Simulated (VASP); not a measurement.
# A single sheet of Bi2Se3: what the settings do to the level below the vacuum

Aim: find which settings matter for a slab model of a single sheet of Bi2Se3, and what they cost.

Main program and level: VASP 6.6.1; PBE; plane waves and PAW (Se, Bi), in the first sound run; inputs show where later runs differ.

This is a report of a sequence of runs, with most program output left out.

## (1) The starting structure

The cell holds 5 atoms: 3 Se and 2 Bi. Cell: a = 4.143 Å, b = 4.143 Å, c = 21.966 Å, α = 90.0°, β = 90.0°, γ = 120.0°. It derives from Bi2Se3 (Paraguanajuatite). 1 sheet cut from a layered arrangement of the crystal. Vacuum lies along c.

Structure file:

```xyz
5
Lattice="4.1430 0.0000 0.0000 -2.0715 3.5879 0.0000 0.0000 0.0000 21.9662" Properties=species:S:1:pos:R:3
Se    0.0000    2.3920   14.4662
Se    2.0715    1.1960   10.9831
Se    0.0000    0.0000    7.5000
Bi    0.0000    0.0000   12.9151
Bi    0.0000    2.3920    9.0511
```

## (2) The base run

The base run sets the number that all others are held against.

Contents of INCAR:

```
SYSTEM = Bi2Se3
PREC = Normal
ENCUT = 350
EDIFF = 1E-06
NELM = 120
ISMEAR = 0
SIGMA = 0.05
LREAL = .FALSE.
ALGO = Normal
GGA = PE
NBANDS = 20
LORBIT = 11
LWAVE = .FALSE.
LCHARG = .FALSE.
KPAR = 4
LASPH = .TRUE.
IDIPOL = 3
LDIPOL = .TRUE.
DIPOL = 0.5 0.5 0.5
LVHAR = .TRUE.
LVACPOTAV = .TRUE.
NEDOS = 1500
```

Contents of POSCAR:

```
Bi2Se3
1.0
    4.1430000000      0.0000000000      0.0000000000
   -2.0715000000      3.5879432480      0.0000000000
    0.0000000000      0.0000000000     21.9661842666
Se Bi
3 2
Direct
    0.3333333330      0.6666666670      0.6585660980
    0.6666666670      0.3333333330      0.5000000000
    0.0000000000      0.0000000000      0.3414339020
    0.0000000000      0.0000000000      0.5879522560
    0.3333333330      0.6666666670      0.4120477440
```

Contents of KPOINTS:

```
Automatic mesh
0
Gamma
9 9 1
0 0 0
```

Potentials, in the order of the species: Se and Bi (PBE family, release 64).

Launch:

```bash
$ mpirun -np 4 vasp_std
```

Wall time 8 s (4 MPI ranks of Intel Xeon 6975P-C (Granite Rapids), shared host); peak memory 0.87 GiB; 28 s of CPU time.

The gap is read on the k-mesh alone, so it is an upper bound where the band edges lie off the mesh. The data set Bi keeps the semicore shell frozen, which is cheaper and a little less accurate.

This step gave:

| Item | Value |
| --- | --- |
| electronic cycles | 20 |
| electrons | 28 |
| free energy (TOTEN) | -20.20 eV |
| Fermi energy | -1.481 eV |
| labelled metallic, from the levels on this mesh | no |
| dipole moment | 0, 0, 3.00e-6 e·Å |
| vacuum levels | 4.248, 4.248 eV |
| ionisation potentials of the upper and lower face | 5.955, 5.955 eV |
| electron affinities of the upper and lower face | 5.083, 5.083 eV |
| highest filled level below the vacuum | 5.955 eV |
| gap on the k-mesh | 0.8721 eV |
| least direct gap on the k-mesh | 1.283 eV |

Zero at the Fermi level. Planar average of the electrostatic potential against height:

height (Å), planar average of the electrostatic potential (eV) and a bar from the least value:
```
        0        5.7 ##############################
        1        5.7 ##############################
        2        5.7 ##############################
        3        5.7 ##############################
        4        5.7 ##############################
        5        5.7 ##############################
        6        5.3 #############################
        7       -1.8 ################
        8       -5.3 #########
        9      -10.0 
       10       -1.3 #################
       11       -4.5 ##########
       12       -1.6 ################
       13      -10.0 
       14       -5.3 #########
       15       -1.4 ################
       16        5.3 #############################
       17        5.7 ##############################
       18        5.7 ##############################
       19        5.7 ##############################
       20        5.7 ##############################
       21        5.7 ##############################
```

Density of states in the PAW spheres, an atom over height of the layer and energy from the Fermi level.

Ten even steps from '_' (0.00 states/eV) to '@' (1.09 states/eV), each cell a mean:
```
__________
__________
##::**::##
**::%%::**
**..@@..**
++::--::++
++==::==++
**++--++**
++++==++++
--==--==--
--++==++--
..::::::..
__::::::__
__::::::__
__________
__________
__________
__________
__________
__________
__________
__________
```
Columns: height of the layer (Å) from 7.5 to 14.5 (not evenly spaced); rows upwards: energy from the Fermi level (eV) from -7.9 to 0.5.

Force by atom:

| atom | x (eV/Å) | y (eV/Å) | z (eV/Å) | size |
| --- | --- | --- | --- | --- |
| Se1 | 0.000 | 0.000 | 0.248 | 0.248 |
| Se2 | 0.000 | 0.000 | 0.000 | 0.000 |
| Se3 | 0.000 | 0.000 | -0.248 | 0.248 |
| Bi4 | 0.000 | 0.000 | -0.071 | 0.071 |
| Bi5 | 0.000 | 0.000 | 0.071 | 0.071 |

The highest filled level lies 5.96 eV below the vacuum at the upper face.

Only the dipole across the slab is computed (IDIPOL = 3); zeros along the plane are no results.

The map of layer states is cut here 0.5 eV above the Fermi level, so it leaves out the states above that.

## (3) Another mesh, mesh points along a 3, k-mesh 3×3×1

The mesh decides how well the Fermi level or the band edge is found.

Edit INCAR of step 2 so:

```diff
@@ -14,3 +14,3 @@
 LCHARG = .FALSE.
-KPAR = 4
+NCORE = 4
 LASPH = .TRUE.
@@ -21,2 +21 @@
 LVACPOTAV = .TRUE.
-NEDOS = 1500
```

POSCAR is that of step 2.

Contents of KPOINTS:

```
Automatic mesh
0
Gamma
3 3 1
0 0 0
```

Launch:

```bash
$ mpirun -np 4 vasp_std
```

Wall time 3.2 s (4 MPI ranks); peak memory 0.48 GiB.

A gap read on the k-mesh alone can miss the band edges.

This step gave:

```
electronic cycles                                 : 15
free energy (TOTEN)                               : -20.18 eV
Fermi energy                                      : -1.722 eV
vacuum levels                                     : 4.243, 4.243 eV
ionisation potentials of the upper and lower face : 6.204, 6.204 eV
electron affinities of the upper and lower face   : 5.075, 5.075 eV
highest filled level below the vacuum             : 6.204 eV
gap on the k-mesh                                 : 1.129 eV
```

Force by atom:

| atom | x (eV/Å) | y (eV/Å) | z (eV/Å) | size |
| --- | --- | --- | --- | --- |
| Se1 | 0.000 | 0.000 | 0.032 | 0.032 |
| Se2 | 0.000 | 0.000 | 0.000 | 0.000 |
| Se3 | 0.000 | 0.000 | -0.032 | 0.032 |
| Bi4 | 0.000 | 0.000 | 0.121 | 0.121 |
| Bi5 | 0.000 | 0.000 | -0.121 | 0.121 |

Against the base run its depth below the vacuum changes by +0.25 eV and the energy by +3.0 meV an atom.

## (4) Another mesh, mesh points along a 6, k-mesh 6×6×1

Edit INCAR of step 3 so:

```diff
@@ -14,3 +14,3 @@
 LCHARG = .FALSE.
-NCORE = 4
+KPAR = 4
 LASPH = .TRUE.
```

POSCAR is that of step 3.

Contents of KPOINTS:

```
Automatic mesh
0
Gamma
6 6 1
0 0 0
```

Launch:

```bash
$ mpirun -np 4 vasp_std
```

Run time: 6.8 s. Hardware: 4 MPI ranks; peak memory 0.83 GiB; 24 s of CPU time.

Against the base run its depth below the vacuum changes by +0.06 eV and the energy by +0.5 meV an atom.

## (5) Another mesh, mesh points along a 12, k-mesh 12×12×1

INCAR is that of step 4.

POSCAR is that of step 4.

Contents of KPOINTS:

```
Automatic mesh
0
Gamma
12 12 1
0 0 0
```

Launch:

```bash
$ mpirun -np 4 vasp_std
```

Run time: 10 s. Hardware: 4 MPI ranks; peak memory 0.92 GiB; 37 s of CPU time.

Against the base run its depth below the vacuum changes by -0.01 eV and the energy by -0.5 meV an atom.

## (6) Side by side

Times are for 4 MPI ranks of Intel Xeon 6975P-C (Granite Rapids), shared host. The runs compared:

| no. | mesh points along a | highest filled level below the vacuum (eV) | energy at zero smearing (eV) | time | memory (GiB) |
| --- | --- | --- | --- | --- | --- |
| 1 | 3 | 6.204 | -20.18 | 3.2 s | 0.48 |
| 2 | 6 | 6.013 | -20.20 | 6.8 s | 0.83 |
| 3 | 12 | 5.949 | -20.20 | 10 s | 0.92 |

## (7) Another vacuum, vacuum width 5

Too little vacuum lets the faces of neighbouring images overlap, and too much only costs plane waves.

INCAR is that of step 5.

Contents of POSCAR:

```
Bi2Se3
1.0
    4.1430000000      0.0000000000      0.0000000000
   -2.0715000000      3.5879432480      0.0000000000
    0.0000000000      0.0000000000     11.9661842542
Se Bi
3 2
Direct
    0.3333333330      0.6666666670      0.7910779287
    0.6666666670      0.3333333330      0.5000000000
    0.0000000000      0.0000000000      0.2089220713
    0.0000000000      0.0000000000      0.6614529261
    0.3333333330      0.6666666670      0.3385470739
```

Contents of KPOINTS:

```
Automatic mesh
0
Gamma
9 9 1
0 0 0
```

Launch:

```bash
$ mpirun -np 4 vasp_std
```

The job ended after 4.2 s (4 MPI ranks; peak memory 0.63 GiB; 14 s of CPU time).

Numbers from this step:

- electronic cycles: 15
- free energy (TOTEN): -20.21 eV
- Fermi energy: 2.077 eV
- gap on the k-mesh: 0.8769 eV
- least direct gap on the k-mesh: 1.174 eV

Force by atom:

| atom | x (eV/Å) | y (eV/Å) | z (eV/Å) | size |
| --- | --- | --- | --- | --- |
| Se1 | 0.000 | 0.000 | 0.257 | 0.257 |
| Se2 | 0.000 | 0.000 | 0.000 | 0.000 |
| Se3 | 0.000 | 0.000 | -0.257 | 0.257 |
| Bi4 | 0.000 | 0.000 | -0.071 | 0.071 |
| Bi5 | 0.000 | 0.000 | 0.071 | 0.071 |

The program found no flat vacuum in this gap and printed no vacuum level, so no level below the vacuum can be given.

## (8) Another vacuum, vacuum width 8

INCAR is that of step 7.

Contents of POSCAR:

```
Bi2Se3
1.0
    4.1430000000      0.0000000000      0.0000000000
   -2.0715000000      3.5879432480      0.0000000000
    0.0000000000      0.0000000000     14.9661842542
Se Bi
3 2
Direct
    0.3333333330      0.6666666670      0.7327308062
    0.6666666670      0.3333333330      0.5000000000
    0.0000000000      0.0000000000      0.2672691938
    0.0000000000      0.0000000000      0.6290893810
    0.3333333330      0.6666666670      0.3709106190
```

KPOINTS is that of step 7.

Launch:

```bash
$ mpirun -np 4 vasp_std
```

The job ended after 4.8 s (4 MPI ranks; peak memory 0.7 GiB; 16 s of CPU time).

Against the base run its depth below the vacuum changes by -0.02 eV and the energy by +0.2 meV an atom.

## (9) Another vacuum, vacuum width 24

INCAR is that of step 8.

Contents of POSCAR:

```
Bi2Se3
1.0
    4.1430000000      0.0000000000      0.0000000000
   -2.0715000000      3.5879432480      0.0000000000
    0.0000000000      0.0000000000     30.9661842542
Se Bi
3 2
Direct
    0.3333333330      0.6666666670      0.6124805077
    0.6666666670      0.3333333330      0.5000000000
    0.0000000000      0.0000000000      0.3875194923
    0.0000000000      0.0000000000      0.5623898458
    0.3333333330      0.6666666670      0.4376101542
```

KPOINTS is that of step 8.

Launch:

```bash
$ mpirun -np 4 vasp_std
```

Elapsed: 10 s, on 4 MPI ranks; peak memory 1 GiB; 36 s of CPU time.

Against the base run its depth below the vacuum changes by -0.00 eV and the energy by -0.1 meV an atom.

## (10) Comparing the runs

Times are for 4 MPI ranks of Intel Xeon 6975P-C (Granite Rapids), shared host. The series side by side:

| no. | vacuum width | electronic cycles | gap on the k-mesh (eV) | least direct gap on the k-mesh (eV) | time | memory (GiB) |
| --- | --- | --- | --- | --- | --- | --- |
| 1 | 5 | 15 | 0.8769 | 1.174 | 4.2 s | 0.63 |
| 2 | 8 | 15 | 0.8722 | 1.28 | 4.8 s | 0.7 |
| 3 | 24 | 20 | 0.8721 | 1.284 | 10 s | 1.0 |

## (11) A lower cutoff, ENCUT 210

A lower cutoff is cheaper, and the test is whether a potential difference survives it better than the total energy.

Edit INCAR of step 9 so:

```diff
@@ -2,3 +2,3 @@
 PREC = Normal
-ENCUT = 350
+ENCUT = 210
 EDIFF = 1E-06
```

Contents of POSCAR:

```
Bi2Se3
1.0
    4.1430000000      0.0000000000      0.0000000000
   -2.0715000000      3.5879432480      0.0000000000
    0.0000000000      0.0000000000     21.9661842666
Se Bi
3 2
Direct
    0.3333333330      0.6666666670      0.6585660980
    0.6666666670      0.3333333330      0.5000000000
    0.0000000000      0.0000000000      0.3414339020
    0.0000000000      0.0000000000      0.5879522560
    0.3333333330      0.6666666670      0.4120477440
```

KPOINTS is that of step 9.

Launch:

```bash
$ mpirun -np 4 vasp_std
```

It took 4.8 s on 4 MPI ranks; peak memory 0.6 GiB.

This step gave:

| Property | Result |
| --- | --- |
| free energy (TOTEN) | -20.19 eV |
| Fermi energy | -1.432 eV |
| dipole moment | 0, 0, -1.70e-5 e·Å |
| vacuum levels | 4.243, 4.243 eV |
| ionisation potentials of the upper and lower face | 5.949, 5.949 eV |
| electron affinities of the upper and lower face | 5.078, 5.078 eV |
| highest filled level below the vacuum | 5.949 eV |
| gap on the k-mesh | 0.8706 eV |
| least direct gap on the k-mesh | 1.282 eV |

Against the base run its depth below the vacuum changes by -0.01 eV and the energy by +1.6 meV an atom.

## (12) A lower cutoff, ENCUT 280

Edit INCAR of step 11 so:

```diff
@@ -2,3 +2,3 @@
 PREC = Normal
-ENCUT = 210
+ENCUT = 280
 EDIFF = 1E-06
```

POSCAR is that of step 11.

KPOINTS is that of step 11.

Launch:

```bash
$ mpirun -np 4 vasp_std
```

Wall time 6.2 s (4 MPI ranks); peak memory 0.72 GiB; 22 s of CPU time.

This step gave:

```
free energy (TOTEN)                               : -20.20 eV
Fermi energy                                      : -1.433 eV
dipole moment                                     : 0, 0, 0 e·Å
vacuum levels                                     : 4.246, 4.246 eV
ionisation potentials of the upper and lower face : 5.953, 5.953 eV
electron affinities of the upper and lower face   : 5.081, 5.081 eV
highest filled level below the vacuum             : 5.953 eV
gap on the k-mesh                                 : 0.8721 eV
least direct gap on the k-mesh                    : 1.284 eV
```

Against the base run its depth below the vacuum changes by -0.00 eV and the energy by +0.1 meV an atom.

## (13) Another smearing width, SIGMA 0.02

The width trades sharpness at the Fermi level against the mesh needed.

Edit INCAR of step 12 so:

```diff
@@ -2,3 +2,3 @@
 PREC = Normal
-ENCUT = 280
+ENCUT = 350
 EDIFF = 1E-06
@@ -6,3 +6,3 @@
 ISMEAR = 0
-SIGMA = 0.05
+SIGMA = 0.02
 LREAL = .FALSE.
```

POSCAR is that of step 12.

KPOINTS is that of step 12.

Launch:

```bash
$ mpirun -np 4 vasp_std
```

It took 8 s on 4 MPI ranks; peak memory 0.86 GiB; 28 s of CPU time.

This step gave:

| Quantity | Value |
| --- | --- |
| Fermi energy | -1.565 eV |
| dipole moment | 0, 0, 3.00e-6 e·Å |
| vacuum levels | 4.248, 4.248 eV |
| ionisation potentials of the upper and lower face | 5.955, 5.955 eV |
| electron affinities of the upper and lower face | 5.083, 5.083 eV |
| highest filled level below the vacuum | 5.955 eV |
| least direct gap on the k-mesh | 1.283 eV |

Against the base run its depth below the vacuum changes by +0.00 eV and the energy by +0.0 meV an atom.

## (14) Another smearing width, SIGMA 0.4

Edit INCAR of step 13 so:

```diff
@@ -6,3 +6,3 @@
 ISMEAR = 0
-SIGMA = 0.02
+SIGMA = 0.4
 LREAL = .FALSE.
```

POSCAR is that of step 13.

KPOINTS is that of step 13.

Launch:

```bash
$ mpirun -np 4 vasp_std
```

Elapsed: 8 s, on 4 MPI ranks; peak memory 0.87 GiB; 28 s of CPU time.

Numbers from this step:

| Quantity | Value |
| --- | --- |
| energy at zero smearing | -20.20 eV |
| Fermi energy | -1.048 eV |
| vacuum levels | 4.247, 4.247 eV |
| ionisation potentials of the upper and lower face | 5.954, 5.954 eV |
| electron affinities of the upper and lower face | 5.081, 5.081 eV |
| highest filled level below the vacuum | 5.954 eV |
| gap on the k-mesh | 0.8736 eV |
| least direct gap on the k-mesh | 1.285 eV |

Against the base run its depth below the vacuum changes by -0.00 eV and the energy by +0.5 meV an atom.

## (15) Another level, functional LDA, disp none

This step: LDA; plane waves and PAW (Se, Bi) (VASP 6.6.1).

Beside the numerical settings stands the choice of exchange and correlation.

Edit INCAR of step 14 so:

```diff
@@ -6,6 +6,6 @@
 ISMEAR = 0
-SIGMA = 0.4
+SIGMA = 0.05
 LREAL = .FALSE.
 ALGO = Normal
-GGA = PE
+GGA = CA
 NBANDS = 20
```

POSCAR is that of step 14.

KPOINTS is that of step 14.

Launch:

```bash
$ mpirun -np 4 vasp_std
```

The job ended after 5.8 s (4 MPI ranks; peak memory 0.73 GiB).

The PAW data sets were made with PBE, though LDA sets exist; this is a small mismatch.

This step gave:

```yaml
free_energy_toten: -23.22 eV
fermi_energy: -1.719 eV
vacuum_levels: 4.228, 4.228 eV
ionisation_potentials_of_the_upper_and_lower_face: 6.168, 6.168 eV
electron_affinities_of_the_upper_and_lower_face: 5.426, 5.426 eV
highest_filled_level_below_the_vacuum: 6.168 eV
gap_on_the_k_mesh: 0.7426 eV
least_direct_gap_on_the_k_mesh: 1.183 eV
```

Force by atom:

| atom | x (eV/Å) | y (eV/Å) | z (eV/Å) | size |
| --- | --- | --- | --- | --- |
| Se1 | 0.000 | 0.000 | -0.132 | 0.132 |
| Se2 | 0.000 | 0.000 | 0.000 | 0.000 |
| Se3 | 0.000 | 0.000 | 0.132 | 0.132 |
| Bi4 | 0.000 | 0.000 | -0.082 | 0.082 |
| Bi5 | 0.000 | 0.000 | 0.082 | 0.082 |

Against the base run its depth below the vacuum changes by +0.21 eV.

## (16) Another level, functional PBEsol, disp none

This step: PBEsol; plane waves and PAW (Se, Bi) (VASP 6.6.1).

Edit INCAR of step 15 so:

```diff
@@ -9,3 +9,3 @@
 ALGO = Normal
-GGA = CA
+GGA = PS
 NBANDS = 20
```

POSCAR is that of step 15.

KPOINTS is that of step 15.

Launch:

```bash
$ mpirun -np 4 vasp_std
```

Elapsed: 8 s, on 4 MPI ranks; peak memory 0.87 GiB.

The PAW data sets were made with PBE, which is usual practice but a small mismatch for other functionals.

Against the base run its depth below the vacuum changes by +0.03 eV.

## (17) Another level, functional RPBE, disp none

This step: RPBE; plane waves and PAW (Se, Bi) (VASP 6.6.1).

Edit INCAR of step 16 so:

```diff
@@ -9,3 +9,3 @@
 ALGO = Normal
-GGA = PS
+GGA = RP
 NBANDS = 20
```

POSCAR is that of step 16.

KPOINTS is that of step 16.

Launch:

```bash
$ mpirun -np 4 vasp_std
```

Elapsed: 8 s, on 4 MPI ranks; peak memory 0.87 GiB; 29 s of CPU time.

Against the base run its depth below the vacuum changes by -0.08 eV.

(Part 1 of 2 ends here.)

[Lines on the potential files, build, host, timing and source positions are cut from VASP's logs without a mark.]

[Logs are printed without paths, hosts, clocks, repeated set-up lines and the standing remarks that a program may print on its own settings, such as how far it seeks lower states.]

[Hosts, paths, dates, database ids (printed as entryN), source tags and the programs' standing remarks are cut or masked in the printed files.]

[In band tables of VASP the shares of atoms and orbitals are scaled to a sum of 1 inside the atoms' spheres.]

[Runs that stopped without an error message from VASP are left out.]
